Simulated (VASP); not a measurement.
# CsBrF6 (R-3) in VASP: single point with r2SCAN

Aim: the single point of CsBrF6 with r2SCAN.

Everything below comes from runs of VASP 6.6.1. Logs are shortened: lines on timing, memory, paths and dates and some standing lists are left out, and cuts for length are marked.

**1. Starting point**

It takes space group R-3 (No. 148, trigonal). The conventional cell has a = 7.799 Å, b = 7.799 Å, c = 7.963 Å, α = 90.00°, β = 90.00°, γ = 120.00°. Around Cs (site symmetry -3) lie 12 F at 3.09 to 3.26 Å. Around Br (site symmetry -3) lie 6 F at 1.85 Å. F (site symmetry 1) has 1 Br at 1.85 Å as nearest neighbours.

**2. Single point, r2SCAN**

Input file POSCAR:

```
CsBrF6
1.0
    3.8996722700      2.2514768400      2.6542300600
   -3.8996722700      2.2514768400      2.6542300600
    0.0000000000     -4.5029536700      2.6542300600
Cs Br F
1 1 6
Direct
    0.5000000000      0.5000000000      0.5000000000
    0.0000000000      0.0000000000      0.0000000000
    0.0778000000      0.8089000000      0.7042000000
    0.7042000000      0.0778000000      0.8089000000
    0.8089000000      0.7042000000      0.0778000000
    0.9222000000      0.1911000000      0.2958000000
    0.2958000000      0.9222000000      0.1911000000
    0.1911000000      0.2958000000      0.9222000000
```

Input file INCAR.step1:

```
SYSTEM = CsBrF6
PREC = Accurate ; ENCUT = 520
ISMEAR = 0 ; SIGMA = 0.01
LREAL = .FALSE. ; LASPH = .TRUE.
NELM = 100 ; NBANDS = 39
GGA = PE ; ALGO = Normal
EDIFF = 1E-4 ; LWAVE = .TRUE.
LCHARG = .FALSE.
```

Input file INCAR.step2:

```
SYSTEM = CsBrF6
PREC = Accurate ; ENCUT = 520
EDIFF = 1E-6 ; ISMEAR = 0
SIGMA = 0.01 ; LREAL = .FALSE.
LASPH = .TRUE. ; NELM = 100
ALGO = Normal ; ISIF = 2
LWAVE = .FALSE. ; LCHARG = .FALSE.
METAGGA = R2SCAN ; LMIXTAU = .TRUE.
NBANDS = 39 ; ISTART = 1
```

Input file KPOINTS:

```
Automatic mesh
0
G
  4 4 4
  0 0 0
```

Potentials or basis: VASP PAW PBE potentials, release 64 (Cs_sv, Br, F).

Command:

```
cat potpaw_PBE.64/Cs_sv/POTCAR potpaw_PBE.64/Br/POTCAR potpaw_PBE.64/F/POTCAR > POTCAR
cp INCAR.step1 INCAR
mpirun -np 1 vasp_std > vasp.out
cp INCAR.step2 INCAR
mpirun -np 1 vasp_std > vasp.out
```

OUTCAR:

```text
SYSTEM = CsBrF6
   PREC = Accurate
   ENCUT = 520
   EDIFF = 1E-6
   ISMEAR = 0
   LREAL = .FALSE.
   LASPH = .TRUE.
   NELM = 100
   ISIF = 2
   METAGGA = R2SCAN
   ISTART = 1

 ion  position               nearest neighbor table
   1  0.500  0.500  0.500-
   2  0.000  0.000  0.000-   3 1.85   6 1.85   4 1.85   7 1.85   5 1.85   8 1.85
   3  0.078  0.809  0.704-   2 1.85
   4  0.704  0.078  0.809-   2 1.85
   5  0.809  0.704  0.078-   2 1.85
   6  0.922  0.191  0.296-   2 1.85
   7  0.296  0.922  0.191-   2 1.85
   8  0.191  0.296  0.922-   2 1.85

  LATTYP: Found a trigonal (rhomboedric) cell.
 ALAT       =     5.2269999986
 COS(alpha) =    -0.1132205537

  Lattice vectors:

 A1 = (   3.8996722700,   2.2514768400,   2.6542300600)
 A2 = (  -3.8996722700,   2.2514768400,   2.6542300600)
 A3 = (   0.0000000000,  -4.5029536700,   2.6542300600)

Analysis of symmetry for initial positions (statically):
=====================================================================
 Subroutine PRICEL returns:
 Original cell was already a primitive cell.

 Routine SETGRP: Setting up the symmetry group for a
 trigonal (rhombohedral) supercell.

 Subroutine GETGRP returns: Found  6 space group operations
 (whereof  6 operations were pure point group operations)
 out of a pool of 12 trial point group operations.

The static configuration has the point symmetry S_6 .

Analysis of symmetry for dynamics (positions and initial velocities):
=====================================================================
 Subroutine PRICEL returns:
 Original cell was already a primitive cell.

 Routine SETGRP: Setting up the symmetry group for a
 trigonal (rhombohedral) supercell.

 Subroutine GETGRP returns: Found  6 space group operations
 (whereof  6 operations were pure point group operations)
 out of a pool of 12 trial point group operations.

The dynamic configuration has the point symmetry S_6 .

 Subroutine INISYM returns: Found  6 space group operations
 (whereof  6 operations are pure point group operations),
 and found     1 'primitive' translations

----------------------------------------------------------------------------------------

                                     Primitive cell

  volume of cell :     139.8252

  direct lattice vectors                    reciprocal lattice vectors
     3.899672270  2.251476840  2.654230060     0.128215903  0.074025486  0.125585697
    -3.899672270  2.251476840  2.654230060    -0.128215903  0.074025486  0.125585697
[... 93 lines left out ...]
   ISYM   =      2    0-nonsym 1-usesym 2-fastsym
   POTIM  = 0.5000    time-step for ionic-motion
   TEBEG  =    0.0;   TEEND  =   0.0 temperature during run
   PSTRESS=    0.0 pullay stress
   NELECT =      58.0000    total number of electrons
   NUPDOWN=      -1.0000    fix difference up-down
   EMIN   =  10.00;   EMAX   =-10.00  energy-range for DOS
   EFERMI =   0.00;   METHOD = LEGACY
   ISMEAR =     0;   SIGMA  =   0.01  broadening in eV -4-tet -1-fermi 0-gaus
   EFERMI_NEDOS =   21; number of points for ismear=-14 and -15
   IALGO  =     38    algorithm
   IMIX   =      4    mixing-type and parameters
     AMIX     =   0.40;   BMIX     =  1.00
     AMIX_MAG =   1.60;   BMIX_MAG =  1.00
  volume/ion in A,a.u.               =      17.48       117.95
  Fermi-wavevector in a.u.,A,eV,Ry     =   1.220925  2.307214 20.281635  1.490658
  Thomas-Fermi vector in A             =   2.356125
   LORBIT       =      0    0 simple, 1 ext, 2 COOP (PROOUT), +10 PAW based schemes
   METAGGA = R2SCAN    functional components
   LHFCALC =     F    Hartree Fock is set to
   AEXX    =    0.0000 exact exchange contribution
   IVDW    =     0    specifies the selected vdW correction
   LEPSILON=     F    determine dielectric tensor
   LRPA    =     F    only Hartree local field effects (RPA)
 non-spin polarized calculation
 Gauss-broadening in eV      SIGMA  =   0.01
  energy-cutoff  :      520.00
  volume of cell :      139.83
 maximum number of plane-waves:      3793
 NGX is ok and might be reduce to    40
   NGX = 19   NGY = 19   NGZ = 19

 number of electron      57.9999993 magnetization

 Free energy of the ion-electron system (eV)
  ---------------------------------------------------
  ext. energy  EPLUGINS =         0.00000000
  ---------------------------------------------------
  free energy    TOTEN  =       -69.46908692 eV

  energy without entropy =      -69.46908692  energy(sigma->0) =      -69.46908692

 E-fermi :  -1.8470     XC(G=0):  -8.9834

 val. band max:       -1.9236959962   @ k =   0.5000   0.0000   0.0000
 cond. band min:       2.5403365690   @ k =   0.5000   0.0000   0.0000
 fundamental gap:      4.4640325652
 Fermi energy:        -1.8470039865

 k-point     1 :       0.0000    0.0000    0.0000
  band No.  band energies     occupation
      1     -27.2330      2.00000
      2     -25.2879      2.00000
      3     -25.2494      2.00000
      4     -25.2494      2.00000
      5     -24.7393      2.00000
      6     -24.7393      2.00000
[... 577 lines left out ...]
     38      10.2445      0.00000
     39      10.2445      0.00000

------------------------ aborting loop because EDIFF is reached ----------------------------------------

  FORCE on cell =-STRESS in cart. coord.  units (eV):
  Direction    XX          YY          ZZ          XY          YZ          ZX
  --------------------------------------------------------------------------------------
  -------------------------------------------------------------------------------------
  Total        2.5106079      2.5106079      2.5234459     -0.0000000      0.0000000     -0.0000000
  in kB       28.7676289     28.7676290     28.9147317     -0.0000002      0.0000000     -0.0000000
  external PRESSURE =      28.8166632 kB  Pullay stress =       0.0000000 kB

 VOLUME and BASIS-vectors are now :
 -----------------------------------------------------------------------------
  energy-cutoff  :      520.00
  volume of cell :      139.83
      direct lattice vectors                 reciprocal lattice vectors
     3.899672270  2.251476840  2.654230060     0.128215903  0.074025486  0.125585697
    -3.899672270  2.251476840  2.654230060    -0.128215903  0.074025486  0.125585697
     0.000000000 -4.502953670  2.654230060     0.000000000 -0.148050972  0.125585698

 POSITION                                       TOTAL-FORCE (eV/Angst)
 -----------------------------------------------------------------------------------
      0.00000      0.00000      3.98135        -0.000000      0.000000      0.000000
      0.00000      0.00000      0.00000        -0.000000      0.000000      0.000000
     -2.85105     -1.17460      4.22261         0.366426      0.394098     -0.392221
      2.44275     -1.88178      4.22261        -0.524512      0.120286     -0.392221
      0.40830      3.05638      4.22261         0.158085     -0.514383     -0.392221
      2.85105      1.17460      3.74008        -0.366426     -0.394098      0.392221
     -2.44275      1.88178      3.74008         0.524512     -0.120286      0.392221
     -0.40830     -3.05638      3.74008        -0.158085      0.514383      0.392221
 -----------------------------------------------------------------------------------
    total drift:                               -0.000000      0.000000      0.000000

  FREE ENERGIE OF THE ION-ELECTRON SYSTEM (eV)
  ---------------------------------------------------
  free  energy   TOTEN  =       -69.4690869155 eV

  energy  without entropy=      -69.4690869155  energy(sigma->0) =      -69.46908692
```

OUTCAR.step1:

```text
SYSTEM = CsBrF6
   PREC = Accurate
   ENCUT = 520
   ISMEAR = 0
   LREAL = .FALSE.
   LASPH = .TRUE.
[... 822 lines left out ...]
      2.85105      1.17460      3.74008        -0.575285     -0.594144      0.598318
     -2.44275      1.88178      3.74008         0.802187     -0.201139      0.598318
     -0.40830     -3.05638      3.74008        -0.226902      0.795284      0.598318
 -----------------------------------------------------------------------------------
    total drift:                               -0.000000      0.000000      0.000000

  FREE ENERGIE OF THE ION-ELECTRON SYSTEM (eV)
  ---------------------------------------------------
  free  energy   TOTEN  =       -25.5021222667 eV

  energy  without entropy=      -25.5021222667  energy(sigma->0) =      -25.50212227
```

Wall time 3.2 min (1 thread of Intel Xeon Platinum 8375C at 2.90GHz (Ice Lake), shared host); peak memory 0.29 GiB.

Results:

```
Free energy            : -69.4691 eV
Pressure               : 2.9 GPa
Largest force          : 0.666 eV/Å
Band gap on the k mesh : 4.46 eV, direct
```

Forces in eV/Å, atoms in the order of the input:
```
Cs   0.000  0.000  0.000
Br   0.000  0.000  0.000
F    0.366  0.394 -0.392
F   -0.525  0.120 -0.392
F    0.158 -0.514 -0.392
F   -0.366 -0.394  0.392
F    0.525 -0.120  0.392
F   -0.158  0.514  0.392
```

Levels at points of the mesh, in eV from the valence-band top:
```tsv
k point	band 26	band 27	band 28	band 29	band 30	band 31	band 32	band 33
(0.00, 0.00, 0.00)	-2.11	-2.11	-1.88	-0.29	4.68	4.68	4.86	8.28
(0.50, 0.00, 0.00)	-1.97	-1.91	-1.85	0.00	4.46	4.53	4.75	9.53
(0.50, 0.50, 0.00)	-2.04	-1.92	-1.89	-0.08	4.59	4.71	4.82	9.39
(0.50, 0.50, 0.50)	-1.99	-1.90	-1.90	-0.07	4.66	4.73	4.73	9.87
```

Caveat: the PAW data sets were made with another functional, which shifts forces and pressure a little; spin-orbit coupling is left out, which moves the levels of the heavy elements.
